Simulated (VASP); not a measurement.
# YZn2 (Cm) in VASP: further runs

Runs on YZn2. Level: PBEsol. Tasks: single point.

All numbers are computed with VASP 6.6.1; they aren't measurements. Logs are shortened: lines on timing, memory, paths and dates and some standing lists are left out, and cuts for length are marked.

### 1 The cell of the first run

It takes space group Cm (No. 8, monoclinic). The conventional cell has a = 9.398 Å, b = 5.426 Å, c = 5.426 Å, α = 90.00°, β = 125.26°, γ = 90.00°. Y (site symmetry m) has 12 Zn at 3.18 to 3.19 Å and 4 Y at 3.32 Å within 4.2 Å. Y (site symmetry m) has 12 Zn at 3.17 to 3.18 Å and 4 Y at 3.32 Å within 4.2 Å. Zn (site symmetry 1) has 6 Zn at 2.71 to 2.72 Å and 6 Y at 3.18 Å within 3.6 Å. Zn (site symmetry m) has 6 Zn at 2.71 to 2.72 Å and 6 Y at 3.17 to 3.19 Å within 3.6 Å. Zn (site symmetry m) has 6 Zn at 2.71 Å and 6 Y at 3.18 Å within 3.6 Å.

### 2 Single point, PBEsol

File INCAR:

```
PREC = Accurate
ENCUT = 520
EDIFF = 1E-7
ISMEAR = 1
SIGMA = 0.1
LREAL = F
LASPH = T
NELM = 80
ALGO = Normal
ISIF = 2
LWAVE = F
LCHARG = F
GGA = PS
NBANDS = 44
```

File KPOINTS:

```
regular mesh
0
Gamma
  5 5 5
```

File POSCAR:

```
YZn2
1.0
    0.0000000000      3.8369080000      3.8369080000
    3.8369080000      0.0000000000      3.8369080000
    3.8369080000      3.8369080000      0.0000000000
Y Zn
2 4
Direct
    0.0000000000      0.0000000000      0.0000000000
    0.2500000000      0.2500000000      0.2500000000
    0.1250000000      0.6250000000      0.6250000000
    0.6236968674      0.1263031326      0.6263031326
    0.6250000000      0.6250000000      0.1250000000
    0.6250000000      0.6250000000      0.6250000000
```

Potentials or basis: VASP PAW PBE potentials, release 64 (Y_sv, Zn).

The run is started by

```sh
$ cat potpaw_PBE.64/Y_sv/POTCAR potpaw_PBE.64/Zn/POTCAR > POTCAR
$ mpirun -np 1 vasp_std > vasp.out
```

OUTCAR:

```text
PREC = Accurate
   ENCUT = 520
   EDIFF = 1E-7
   ISMEAR = 1
   LREAL = F
   LASPH = T
   NELM = 80
   ISIF = 2
   GGA = PS

 ion  position               nearest neighbor table
   1  0.000  0.000  0.000-   4 3.18   4 3.18   6 3.18   3 3.18   6 3.18   5 3.18   3 3.18   6 3.18
                             3 3.18   5 3.18   5 3.18   4 3.19   2 3.32   2 3.32   2 3.32   2 3.32
   2  0.250  0.250  0.250-   4 3.17   5 3.18   3 3.18   6 3.18   6 3.18   3 3.18   5 3.18   3 3.18
                             5 3.18   6 3.18   4 3.18   4 3.18   1 3.32   1 3.32   1 3.32   1 3.32
   3  0.125  0.625  0.625-   4 2.71   6 2.71   5 2.71   5 2.71   6 2.71   4 2.72   1 3.18   2 3.18
                             1 3.18   2 3.18   1 3.18   2 3.18
   4  0.624  0.126  0.626-   3 2.71   6 2.71   5 2.71   5 2.71   3 2.72   6 2.72   2 3.17   1 3.18
                             1 3.18   2 3.18   2 3.18   1 3.19
   5  0.625  0.625  0.125-   6 2.71   3 2.71   6 2.71   3 2.71   4 2.71   4 2.71   1 3.18   2 3.18
                             2 3.18   1 3.18   1 3.18   2 3.18
   6  0.625  0.625  0.625-   4 2.71   3 2.71   5 2.71   5 2.71   3 2.71   4 2.72   2 3.18   1 3.18
                             1 3.18   2 3.18   2 3.18   1 3.18

  LATTYP: Found a face centered cubic cell.
 ALAT       =     7.6738160000

  Lattice vectors:

 A1 = (   0.0000000000,   3.8369080000,   3.8369080000)
 A2 = (   3.8369080000,   0.0000000000,   3.8369080000)
 A3 = (   3.8369080000,   3.8369080000,   0.0000000000)

Analysis of symmetry for initial positions (statically):
=====================================================================
 Subroutine PRICEL returns:
 Original cell was already a primitive cell.

 Routine SETGRP: Setting up the symmetry group for a
 face centered cubic supercell.

 Subroutine GETGRP returns: Found  2 space group operations
 (whereof  2 operations were pure point group operations)
 out of a pool of 48 trial point group operations.

The static configuration has the point symmetry C_1h.

Analysis of symmetry for dynamics (positions and initial velocities):
=====================================================================
 Subroutine PRICEL returns:
 Original cell was already a primitive cell.

 Routine SETGRP: Setting up the symmetry group for a
 face centered cubic supercell.

 Subroutine GETGRP returns: Found  2 space group operations
 (whereof  2 operations were pure point group operations)
 out of a pool of 48 trial point group operations.

The dynamic configuration has the point symmetry C_1h.

 Subroutine INISYM returns: Found  2 space group operations
 (whereof  2 operations are pure point group operations),
 and found     1 'primitive' translations

----------------------------------------------------------------------------------------

                                     Primitive cell

  volume of cell :     112.9729

  direct lattice vectors                    reciprocal lattice vectors
     0.000000000  3.836908000  3.836908000    -0.130313263  0.130313263  0.130313263
     3.836908000  0.000000000  3.836908000     0.130313263 -0.130313263  0.130313263
     3.836908000  3.836908000  0.000000000     0.130313263  0.130313263 -0.130313263

  length of vectors
     5.426207331  5.426207331  5.426207331     0.225709192  0.225709192  0.225709192

  position of ions in fractional coordinates (direct lattice)
     0.000000000  0.000000000  0.000000000
     0.250000000  0.250000000  0.250000000
     0.125000000  0.625000000  0.625000000
     0.623696867  0.126303133  0.626303133
     0.625000000  0.625000000  0.125000000
     0.625000000  0.625000000  0.625000000

  ion indices of the primitive-cell ions
   primitive index   ion index
                 1           1
                 2           2
                 3           3
                 4           4
                 5           5
                 6           6

----------------------------------------------------------------------------------------

 KPOINTS: regular mesh

Automatic generation of k-mesh.
 Grid dimensions read from file:
 generate k-points for:    5    5    5

 Generating k-lattice:

  Cartesian coordinates                     Fractional coordinates (reciprocal lattice)
    -0.026062653  0.026062653  0.026062653     0.200000000  0.000000000  0.000000000
     0.026062653 -0.026062653  0.026062653     0.000000000  0.200000000  0.000000000
     0.026062653  0.026062653 -0.026062653     0.000000000  0.000000000  0.200000000

  Length of vectors
     0.045141838  0.045141838  0.045141838

  Shift w.r.t. Gamma in fractional coordinates (k-lattice)
     0.000000000  0.000000000  0.000000000

 Subroutine IBZKPT returns following result:
 ===========================================

 Found     39 irreducible k-points:

 Following reciprocal coordinates:
            Coordinates               Weight
  0.000000  0.000000  0.000000      1.000000
  0.200000  0.000000  0.000000      4.000000
  0.000000  0.200000  0.000000      2.000000
  0.000000  0.000000  0.200000      2.000000
  0.400000  0.000000  0.000000      4.000000
  0.000000  0.400000  0.000000      2.000000
[... 16 lines left out ...]
  0.000000  0.200000 -0.400000      2.000000
 -0.200000  0.200000  0.000000      4.000000
 [... further k-points ...]
   k-points           NKPTS =     39   k-points in BZ     NKDIM =     39   number of bands    NBANDS=     44
   number of dos      NEDOS =    301   number of ions     NIONS =      6
   total plane-waves  NPLWV =  64000
   dimension x,y,z NGX =    40 NGY =   40 NGZ =   40
   dimension x,y,z NGXF=    80 NGYF=   80 NGZF=   80
   ions per type =               2   4
   NGX,Y,Z   is equivalent  to a cutoff of  12.26, 12.26, 12.26 a.u.
   NGXF,Y,Z  is equivalent  to a cutoff of  24.51, 24.51, 24.51 a.u.
 SYSTEM =  unknown system
   PREC   = accura    normal or accurate (medium, high low for compatibility)
   ISTART =      0    job   : 0-new  1-cont  2-samecut
   ICHARG =      2    charge: 1-file 2-atom 10-const
   ISPIN  =      1    spin polarized calculation?
   LNONCOLLINEAR =      F non collinear calculations
   LSORBIT =      F    spin-orbit coupling
   LASPH  =      T    aspherical Exc in radial PAW
   ENCUT  =  520.0 eV  38.22 Ry    6.18 a.u.  10.09 10.09 10.09*2*pi/ulx,y,z
   NELM   =     80;   NELMIN=  2; NELMDL= -5     # of ELM steps
   EDIFF  = 0.1E-06   stopping-criterion for ELM
   LREAL  =      F    real-space projection
   EDIFFG = 0.1E-05   stopping-criterion for IOM
   NSW    =      0    number of steps for IOM
   IBRION =     -1    ionic relax: 0-MD 1-quasi-New 2-CG
   NFREE  =      0    steps in history (QN), initial steepest desc. (CG)
   ISIF   =      2    stress and relaxation
   ISYM   =      2    0-nonsym 1-usesym 2-fastsym
   POTIM  = 0.5000    time-step for ionic-motion
   TEBEG  =    0.0;   TEEND  =   0.0 temperature during run
   PSTRESS=    0.0 pullay stress
   NELECT =      70.0000    total number of electrons
   NUPDOWN=      -1.0000    fix difference up-down
   EMIN   =  10.00;   EMAX   =-10.00  energy-range for DOS
   EFERMI =   0.00;   METHOD = LEGACY
   ISMEAR =     1;   SIGMA  =   0.10  broadening in eV -4-tet -1-fermi 0-gaus
   EFERMI_NEDOS =   21; number of points for ismear=-14 and -15
   IALGO  =     38    algorithm
   IMIX   =      4    mixing-type and parameters
     AMIX     =   0.40;   BMIX     =  1.00
     AMIX_MAG =   1.60;   BMIX_MAG =  1.00
  volume/ion in A,a.u.               =      18.83       127.06
  Fermi-wavevector in a.u.,A,eV,Ry     =   1.395670  2.637434 26.502723  1.947895
  Thomas-Fermi vector in A             =   2.519099
   LORBIT       =      0    0 simple, 1 ext, 2 COOP (PROOUT), +10 PAW based schemes
   GGA     = PS    functional components
   LHFCALC =     F    Hartree Fock is set to
   AEXX    =    0.0000 exact exchange contribution
   IVDW    =     0    specifies the selected vdW correction
   LEPSILON=     F    determine dielectric tensor
   LRPA    =     F    only Hartree local field effects (RPA)
 non-spin polarized calculation
 Methfessel and Paxton  Order N= 1 SIGMA  =   0.10
  energy-cutoff  :      520.00
  volume of cell :      112.97
 maximum number of plane-waves:      3071
   NGX = 21   NGY = 21   NGZ = 21

 number of electron      70.0000045 magnetization

 Free energy of the ion-electron system (eV)
  ---------------------------------------------------
  ext. energy  EPLUGINS =         0.00000000
  ---------------------------------------------------
  free energy    TOTEN  =       -22.16053112 eV

  energy without entropy =      -22.16690052  energy(sigma->0) =      -22.16265426

 E-fermi :   3.4000     XC(G=0): -11.1441

 val. band max:        3.3189258802   @ k =   0.2000   0.0000  -0.2000
 cond. band min:       3.4759921199   @ k =   0.4000   0.2000  -0.4000
 fundamental gap:      0.1570662397
 Fermi energy:         3.4000324276

 k-point     1 :       0.0000    0.0000    0.0000
  band No.  band energies     occupation
      1     -39.1869      2.00000
      2     -39.0757      2.00000
      3     -19.3534      2.00000
      4     -19.3534      2.00000
      5     -19.3534      2.00000
      6     -19.0463      2.00000
[... 36 lines left out ...]
     43       7.6950      0.00000
     44       7.6950      0.00000

 k-point     2 :       0.2000    0.0000    0.0000
  band No.  band energies     occupation
      1     -39.1792      2.00000
      2     -39.0834      2.00000
      3     -19.3671      2.00000
      4     -19.3671      2.00000
      5     -19.3552      2.00000
      6     -19.0498      2.00000
[... 36 lines left out ...]
     43       7.4354      0.00000
     44       7.5019      0.00000

 k-point     3 :       0.0000    0.2000    0.0000
  band No.  band energies     occupation
      1     -39.1792      2.00000
      2     -39.0834      2.00000
      3     -19.3671      2.00000
      4     -19.3671      2.00000
      5     -19.3552      2.00000
      6     -19.0498      2.00000
[... 36 lines left out ...]
     43       7.4349      0.00000
     44       7.5018      0.00000

 k-point     4 :       0.0000    0.0000    0.2000
  band No.  band energies     occupation
      1     -39.1792      2.00000
      2     -39.0834      2.00000
      3     -19.3671      2.00000
      4     -19.3671      2.00000
      5     -19.3552      2.00000
      6     -19.0498      2.00000
[... 882 lines left out ...]
     43       7.5807      0.00000
     44       8.2066      0.00000

 k-point    23 :       0.0000    0.2000   -0.4000
  band No.  band energies     occupation
      1     -39.1528      2.00000
      2     -39.1099      2.00000
      3     -19.4296      2.00000
      4     -19.4004      2.00000
      5     -19.3030      2.00000
      6     -19.1055      2.00000
[... 36 lines left out ...]
     43       7.5806      0.00000
     44       8.1937      0.00000

 k-point    24 :      -0.2000    0.2000    0.0000
  band No.  band energies     occupation
      1     -39.1677      2.00000
      2     -39.0949      2.00000
      3     -19.4086      2.00000
      4     -19.3789      2.00000
      5     -19.3283      2.00000
      6     -19.0785      2.00000
[... 36 lines left out ...]
     43       7.6080      0.00000
     44       7.6633      0.00000

 [... further k-points ...]

------------------------ aborting loop because EDIFF is reached ----------------------------------------

  FORCE on cell =-STRESS in cart. coord.  units (eV):
  Direction    XX          YY          ZZ          XY          YZ          ZX
  --------------------------------------------------------------------------------------
  -------------------------------------------------------------------------------------
  Total       -1.5507053     -1.5513901     -1.5513901     -0.0000999      0.0000608      0.0001000
  in kB      -21.9920490    -22.0017607    -22.0017607     -0.0014162      0.0008627      0.0014179
  external PRESSURE =     -21.9985235 kB  Pullay stress =       0.0000000 kB

 VOLUME and BASIS-vectors are now :
 -----------------------------------------------------------------------------
  energy-cutoff  :      520.00
  volume of cell :      112.97
      direct lattice vectors                 reciprocal lattice vectors
     0.000000000  3.836908000  3.836908000    -0.130313263  0.130313263  0.130313263
     3.836908000  0.000000000  3.836908000     0.130313263 -0.130313263  0.130313263
     3.836908000  3.836908000  0.000000000     0.130313263  0.130313263 -0.130313263

 POSITION                                       TOTAL-FORCE (eV/Angst)
 -----------------------------------------------------------------------------------
      0.00000      0.00000      0.00000         0.009454      0.002504     -0.002504
      1.91845      1.91845      1.91845         0.009708      0.002582     -0.002582
      4.79614      2.87768      2.87768         0.009950     -0.009716     -0.001913
      2.88768      4.79613      2.87768        -0.039427      0.004644     -0.004644
      2.87768      2.87768      4.79614         0.000365     -0.001927      0.001927
      4.79614      4.79614      4.79614         0.009950      0.001913      0.009716
 -----------------------------------------------------------------------------------
    total drift:                               -0.000612      0.000001     -0.000005

  FREE ENERGIE OF THE ION-ELECTRON SYSTEM (eV)
  ---------------------------------------------------
  free  energy   TOTEN  =       -22.1605311237 eV

  energy  without entropy=      -22.1669005234  energy(sigma->0) =      -22.16265426
```

Wall time 2.4 min (1 thread of Intel Xeon Platinum 8488C (Sapphire Rapids), shared host); peak memory 0.35 GiB.

Results:

```
Free energy            : -22.1605 eV
Pressure               : -2.2 GPa
Largest force          : 0.040 eV/Å
Band gap on the k mesh : zero (bands 35 and 36 overlap by 1.54 eV)
```

Forces in eV/Å, atoms in the order of the input:
```
Y    0.009  0.003 -0.003
Y    0.010  0.003 -0.003
Zn   0.010 -0.010 -0.002
Zn  -0.039  0.005 -0.005
Zn   0.000 -0.002  0.002
Zn   0.010  0.002  0.010
```

Levels at points of the mesh, in eV from the Fermi level:
| k point | band 32 | band 33 | band 34 | band 35 | band 36 | band 37 | band 38 | band 39 |
| --- | --- | --- | --- | --- | --- | --- | --- | --- |
| (0.00, 0.00, 0.00) | -1.54 | -1.40 | -1.40 | -1.40 | -1.13 | -1.13 | -1.13 | 2.97 |

Caveat: the PAW data sets were made with another functional, which shifts forces and pressure a little.

[end of part 1 of 2]

The gap in the log of VASP goes by the Fermi energy; the results here count the filled bands.